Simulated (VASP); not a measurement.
# Ga2Cu (P4/mmm) in VASP: single point with PBEsol

Aim: the single point of Ga2Cu with PBEsol.

All numbers are computed with VASP 6.6.1; they aren't measurements. Logs are shortened: lines on timing, memory, paths and dates and some standing lists are left out, and cuts for length are marked.

## Step 1: Starting point

The structure is tetragonal, space group P4/mmm (No. 123). The conventional cell has a = 2.804 Å, b = 2.804 Å, c = 5.743 Å, α = 90.00°, β = 90.00°, γ = 90.00°. Ga (site symmetry 4mm) has 5 Ga at 2.49 to 2.80 Å and 4 Cu at 2.56 Å as nearest neighbours. Around Cu (site symmetry 4/mmm) lie 8 Ga at 2.56 Å and 4 Cu at 2.80 Å.

## Step 2: Single point, PBEsol

INCAR

```
  ALGO = Fast
  EDIFF = 1E-6
  ENCUT = 520
  GGA = PS
  ISIF = 2
  ISMEAR = 0
  LASPH = T
  LCHARG = T
  LELF = T
  LREAL = F
  LVHAR = T
  LWAVE = F
  NBANDS = 26
  NELM = 100
  PREC = Accurate
  SIGMA = 0.1
```

KPOINTS

```
k-points
0
Gamma
  16 16 8
```

POSCAR

```
Ga2Cu
1.0
    2.8040580217      0.0000000000      0.0000000000
    0.0000000000      2.8040580217      0.0000000000
    0.0000000000      0.0000000000      5.7425656266
Ga Cu
2 1
Direct
    0.5000000000      0.5000000000      0.2832685596
    0.5000000000      0.5000000000      0.7167314404
    0.0000000000      0.0000000000      0.0000000000
```

Potentials or basis: VASP PAW PBE potentials, release 64 (Ga_d, Cu).

Started as:

```sh
> cat potpaw_PBE.64/Ga_d/POTCAR potpaw_PBE.64/Cu/POTCAR > POTCAR
> mpirun -np 1 vasp_std > vasp.out
```

OUTCAR:

```text
EDIFF = 1E-6
   ENCUT = 520
   GGA = PS
   ISIF = 2
   ISMEAR = 0
   LASPH = T
   LREAL = F
   NELM = 100
   PREC = Accurate

 ion  position               nearest neighbor table
   1  0.500  0.500  0.283-   2 2.49   3 2.56   3 2.56   3 2.56   3 2.56
   2  0.500  0.500  0.717-   1 2.49   3 2.56   3 2.56   3 2.56   3 2.56
   3  0.000  0.000  0.000-   1 2.56   2 2.56   1 2.56   2 2.56   1 2.56   2 2.56   1 2.56   2 2.56

  LATTYP: Found a simple tetragonal cell.
 ALAT       =     2.8040580217
 C/A-ratio  =     2.0479482172

  Lattice vectors:

 A1 = (   2.8040580217,   0.0000000000,   0.0000000000)
 A2 = (   0.0000000000,   2.8040580217,   0.0000000000)
 A3 = (   0.0000000000,   0.0000000000,   5.7425656266)

Analysis of symmetry for initial positions (statically):
=====================================================================
 Subroutine PRICEL returns:
 Original cell was already a primitive cell.

 Routine SETGRP: Setting up the symmetry group for a
 simple tetragonal supercell.

 Subroutine GETGRP returns: Found 16 space group operations
 (whereof 16 operations were pure point group operations)
 out of a pool of 16 trial point group operations.

The static configuration has the point symmetry D_4h.

Analysis of symmetry for dynamics (positions and initial velocities):
=====================================================================
 Subroutine PRICEL returns:
 Original cell was already a primitive cell.

 Routine SETGRP: Setting up the symmetry group for a
 simple tetragonal supercell.

 Subroutine GETGRP returns: Found 16 space group operations
 (whereof 16 operations were pure point group operations)
 out of a pool of 16 trial point group operations.

The dynamic configuration has the point symmetry D_4h.

 Subroutine INISYM returns: Found 16 space group operations
 (whereof 16 operations are pure point group operations),
 and found     1 'primitive' translations

----------------------------------------------------------------------------------------

                                     Primitive cell

  volume of cell :      45.1523

  direct lattice vectors                    reciprocal lattice vectors
     2.804058022  0.000000000  0.000000000     0.356626001  0.000000000  0.000000000
     0.000000000  2.804058022  0.000000000     0.000000000  0.356626001  0.000000000
     0.000000000  0.000000000  5.742565627     0.000000000  0.000000000  0.174138193

  length of vectors
     2.804058022  2.804058022  5.742565627     0.356626001  0.356626001  0.174138193

  position of ions in fractional coordinates (direct lattice)
     0.500000000  0.500000000  0.283268560
     0.500000000  0.500000000  0.716731440
     0.000000000  0.000000000  0.000000000

  ion indices of the primitive-cell ions
   primitive index   ion index
                 1           1
                 2           2
                 3           3

----------------------------------------------------------------------------------------

 KPOINTS: k-points

Automatic generation of k-mesh.
 Grid dimensions read from file:
 generate k-points for:   16   16    8

 Generating k-lattice:

  Cartesian coordinates                     Fractional coordinates (reciprocal lattice)
     0.022289125  0.000000000  0.000000000     0.062500000  0.000000000  0.000000000
     0.000000000  0.022289125  0.000000000     0.000000000  0.062500000  0.000000000
     0.000000000  0.000000000  0.021767274     0.000000000  0.000000000  0.125000000

  Length of vectors
     0.022289125  0.022289125  0.021767274

  Shift w.r.t. Gamma in fractional coordinates (k-lattice)
     0.000000000  0.000000000  0.000000000

 Subroutine IBZKPT returns following result:
 ===========================================

 Found    225 irreducible k-points:

 Following reciprocal coordinates:
            Coordinates               Weight
  0.000000  0.000000  0.000000      1.000000
  0.062500  0.000000  0.000000      4.000000
  0.125000  0.000000  0.000000      4.000000
  0.187500  0.000000  0.000000      4.000000
  0.250000  0.000000  0.000000      4.000000
  0.312500  0.000000  0.000000      4.000000
[... 16 lines left out ...]
  0.437500  0.125000  0.000000      8.000000
  0.500000  0.125000  0.000000      4.000000
 [... further k-points ...]
   k-points           NKPTS =    225   k-points in BZ     NKDIM =    225   number of bands    NBANDS=     26
   number of dos      NEDOS =    301   number of ions     NIONS =      3
   total plane-waves  NPLWV =  27648
   dimension x,y,z NGX =    24 NGY =   24 NGZ =   48
   dimension x,y,z NGXF=    48 NGYF=   48 NGZF=   96
   ions per type =               2   1
   NGX,Y,Z   is equivalent  to a cutoff of  14.23, 14.23, 13.90 a.u.
   NGXF,Y,Z  is equivalent  to a cutoff of  28.46, 28.46, 27.79 a.u.
 SYSTEM =  unknown system
   PREC   = accura    normal or accurate (medium, high low for compatibility)
   ISTART =      0    job   : 0-new  1-cont  2-samecut
   ICHARG =      2    charge: 1-file 2-atom 10-const
   ISPIN  =      1    spin polarized calculation?
   LNONCOLLINEAR =      F non collinear calculations
   LSORBIT =      F    spin-orbit coupling
   LASPH  =      T    aspherical Exc in radial PAW
   ENCUT  =  520.0 eV  38.22 Ry    6.18 a.u.   5.21  5.21 10.68*2*pi/ulx,y,z
   NELM   =    100;   NELMIN=  2; NELMDL= -5     # of ELM steps
   EDIFF  = 0.1E-05   stopping-criterion for ELM
   LREAL  =      F    real-space projection
   EDIFFG = 0.1E-04   stopping-criterion for IOM
   NSW    =      0    number of steps for IOM
   IBRION =     -1    ionic relax: 0-MD 1-quasi-New 2-CG
   NFREE  =      0    steps in history (QN), initial steepest desc. (CG)
   ISIF   =      2    stress and relaxation
   ISYM   =      2    0-nonsym 1-usesym 2-fastsym
   POTIM  = 0.5000    time-step for ionic-motion
   TEBEG  =    0.0;   TEEND  =   0.0 temperature during run
   PSTRESS=    0.0 pullay stress
   NELECT =      37.0000    total number of electrons
   NUPDOWN=      -1.0000    fix difference up-down
   EMIN   =  10.00;   EMAX   =-10.00  energy-range for DOS
   EFERMI =   0.00;   METHOD = LEGACY
   ISMEAR =     0;   SIGMA  =   0.10  broadening in eV -4-tet -1-fermi 0-gaus
   EFERMI_NEDOS =   21; number of points for ismear=-14 and -15
   IALGO  =     68    algorithm
   IMIX   =      4    mixing-type and parameters
     AMIX     =   0.40;   BMIX     =  1.00
     AMIX_MAG =   1.60;   BMIX_MAG =  1.00
  volume/ion in A,a.u.               =      15.05       101.57
  Fermi-wavevector in a.u.,A,eV,Ry     =   1.531965  2.894993 31.931728  2.346916
  Thomas-Fermi vector in A             =   2.639236
   LORBIT       =      0    0 simple, 1 ext, 2 COOP (PROOUT), +10 PAW based schemes
   GGA     = PS    functional components
   LHFCALC =     F    Hartree Fock is set to
   AEXX    =    0.0000 exact exchange contribution
   IVDW    =     0    specifies the selected vdW correction
   LEPSILON=     F    determine dielectric tensor
   LRPA    =     F    only Hartree local field effects (RPA)
 non-spin polarized calculation
 RMM-DIIS sequential band-by-band and
 Gauss-broadening in eV      SIGMA  =   0.10
  energy-cutoff  :      520.00
  volume of cell :       45.15
 maximum number of plane-waves:      1240
 NGX is ok and might be reduce to    24
   NGX = 11   NGY = 11   NGZ = 21

 number of electron      36.9999989 magnetization

 Free energy of the ion-electron system (eV)
  ---------------------------------------------------
  ext. energy  EPLUGINS =         0.00000000
  ---------------------------------------------------
  free energy    TOTEN  =       -11.32246255 eV

  energy without entropy =      -11.31752256  energy(sigma->0) =      -11.31999256

 E-fermi :   6.8394     XC(G=0): -12.0135

 val. band max:        6.8241190911   @ k =   0.3125   0.3125   0.2500
 cond. band min:       6.8487898735   @ k =   0.4375   0.3125   0.2500
 fundamental gap:      0.0246707824
 Fermi energy:         6.8393544525

 k-point     1 :       0.0000    0.0000    0.0000
  band No.  band energies     occupation
      1      -8.3727      2.00000
      2      -8.3504      2.00000
      3      -8.3005      2.00000
      4      -8.0527      2.00000
      5      -8.0527      2.00000
      6      -8.0089      2.00000
[... 18 lines left out ...]
     25      17.7049      0.00000
     26      19.6980      0.00000

 k-point     2 :       0.0625    0.0000    0.0000
  band No.  band energies     occupation
      1      -8.3695      2.00000
      2      -8.3410      2.00000
      3      -8.2924      2.00000
      4      -8.0625      2.00000
      5      -8.0523      2.00000
      6      -8.0019      2.00000
[... 18 lines left out ...]
     25      17.9322      0.00000
     26      19.2794      0.00000

 k-point     3 :       0.1250    0.0000    0.0000
  band No.  band energies     occupation
      1      -8.3632      2.00000
      2      -8.3119      2.00000
      3      -8.2708      2.00000
      4      -8.0899      2.00000
      5      -8.0511      2.00000
      6      -7.9806      2.00000
[... 18 lines left out ...]
     25      17.8629      0.00000
     26      18.3859      0.00000

 k-point     4 :       0.1875    0.0000    0.0000
  band No.  band energies     occupation
      1      -8.3556      2.00000
      2      -8.2676      2.00000
      3      -8.2428      2.00000
      4      -8.1300      2.00000
      5      -8.0492      2.00000
      6      -7.9674      2.00000
[... 18 lines left out ...]
     25      18.1775      0.00000
     26      18.6515      0.00000

 k-point     5 :       0.2500    0.0000    0.0000
  band No.  band energies     occupation
      1      -8.3471      2.00000
      2      -8.2166      2.00000
      3      -8.2159      2.00000
      4      -8.1759      2.00000
      5      -8.0471      2.00000
      6      -7.9904      2.00000
[... 18 lines left out ...]
     25      18.6048      0.00000
     26      19.0143      0.00000

 k-point     6 :       0.3125    0.0000    0.0000
  band No.  band energies     occupation
      1      -8.3389      2.00000
      2      -8.2204      2.00000
      3      -8.1942      2.00000
      4      -8.1669      2.00000
      5      -8.0449      2.00000
      6      -8.0134      2.00000
[... 427 lines left out ...]
 k-point    21 :       0.3125    0.1250    0.0000
  band No.  band energies     occupation
      1      -8.3141      2.00000
      2      -8.2142      2.00000
      3      -8.1425      2.00000
      4      -8.1363      2.00000
      5      -8.0754      2.00000
      6      -8.0444      2.00000
[... 18 lines left out ...]
     25      17.7817      0.00000
     26      19.1266      0.00000

 k-point    22 :       0.3750    0.1250    0.0000
  band No.  band energies     occupation
      1      -8.3068      2.00000
      2      -8.2496      2.00000
      3      -8.1246      2.00000
      4      -8.0939      2.00000
      5      -8.0726      2.00000
      6      -8.0663      2.00000
[... 18 lines left out ...]
     25      18.2194      0.00000
     26      19.4038      0.00000

 k-point    23 :       0.4375    0.1250    0.0000
  band No.  band energies     occupation
      1      -8.3020      2.00000
      2      -8.2730      2.00000
      3      -8.1141      2.00000
      4      -8.0809      2.00000
      5      -8.0708      2.00000
      6      -8.0659      2.00000
[... 18 lines left out ...]
     25      17.8527      0.00000
     26      18.9322      0.00000

 k-point    24 :       0.5000    0.1250    0.0000
  band No.  band energies     occupation
      1      -8.3004      2.00000
      2      -8.2811      2.00000
      3      -8.1106      2.00000
      4      -8.0860      2.00000
      5      -8.0701      2.00000
      6      -8.0608      2.00000
[... 18 lines left out ...]
     25      18.6361      0.00000
     26      19.2094      0.00000

 [... further k-points ...]

------------------------ aborting loop because EDIFF is reached ----------------------------------------

  FORCE on cell =-STRESS in cart. coord.  units (eV):
  Direction    XX          YY          ZZ          XY          YZ          ZX
  --------------------------------------------------------------------------------------
  -------------------------------------------------------------------------------------
  Total        0.0149873      0.0149873      0.0668954      0.0000000      0.0000000     -0.0000000
  in kB        0.5318060      0.5318060      2.3737055      0.0000000      0.0000000     -0.0000000
  external PRESSURE =       1.1457725 kB  Pullay stress =       0.0000000 kB

 VOLUME and BASIS-vectors are now :
 -----------------------------------------------------------------------------
  energy-cutoff  :      520.00
  volume of cell :       45.15
      direct lattice vectors                 reciprocal lattice vectors
     2.804058022  0.000000000  0.000000000     0.356626001  0.000000000  0.000000000
     0.000000000  2.804058022  0.000000000     0.000000000  0.356626001  0.000000000
     0.000000000  0.000000000  5.742565627     0.000000000  0.000000000  0.174138193

 POSITION                                       TOTAL-FORCE (eV/Angst)
 -----------------------------------------------------------------------------------
      1.40203      1.40203      1.62669        -0.000000      0.000000      0.019019
      1.40203      1.40203      4.11588        -0.000000      0.000000     -0.019019
      0.00000      0.00000      0.00000         0.000000     -0.000000      0.000000
 -----------------------------------------------------------------------------------
    total drift:                                0.000000     -0.000000      0.000000

  FREE ENERGIE OF THE ION-ELECTRON SYSTEM (eV)
  ---------------------------------------------------
  free  energy   TOTEN  =       -11.3224625541 eV

  energy  without entropy=      -11.3175225647  energy(sigma->0) =      -11.31999256
```

It took 3.4 min on 1 thread of Intel Xeon Platinum 8259CL at 2.50GHz (Skylake/Cascade Lake), shared host; peak memory 0.35 GiB.

What came out:

```yaml
Free_energy: -11.3225 eV
Pressure: 0.1 GPa
Largest_force: 0.019 eV/Å
Band_gap_on_the_k_mesh: none (metal or under the smearing width)
```

Forces in eV/Å, atoms in the order of the input:
```
Ga   0.000  0.000  0.019
Ga   0.000  0.000 -0.019
Cu   0.000  0.000  0.000
```

Levels at points of the mesh, in eV from the Fermi level:
```csv
k point,band 15,band 16,band 17,band 18,band 19,band 20,band 21,band 22
"(0.00, 0.00, 0.00)",-3.52,-3.52,-3.40,-3.17,6.32,6.62,6.62,9.64
"(0.50, 0.00, 0.00)",-3.62,-3.40,-2.51,-2.41,-2.35,-0.75,2.06,10.65
"(0.50, 0.50, 0.00)",-2.80,-2.25,-2.25,-1.67,1.55,2.33,2.60,2.60
"(0.00, 0.00, 0.50)",-3.53,-3.53,-3.17,-1.39,0.99,7.67,7.67,8.41
"(0.50, 0.00, 0.50)",-3.98,-3.61,-3.52,-3.40,-2.16,3.68,3.98,6.08
"(0.50, 0.50, 0.50)",-2.80,-2.08,-1.26,-1.26,0.32,0.32,0.99,2.90
```

Caveat: the PAW data sets were made with another functional, which shifts forces and pressure a little.
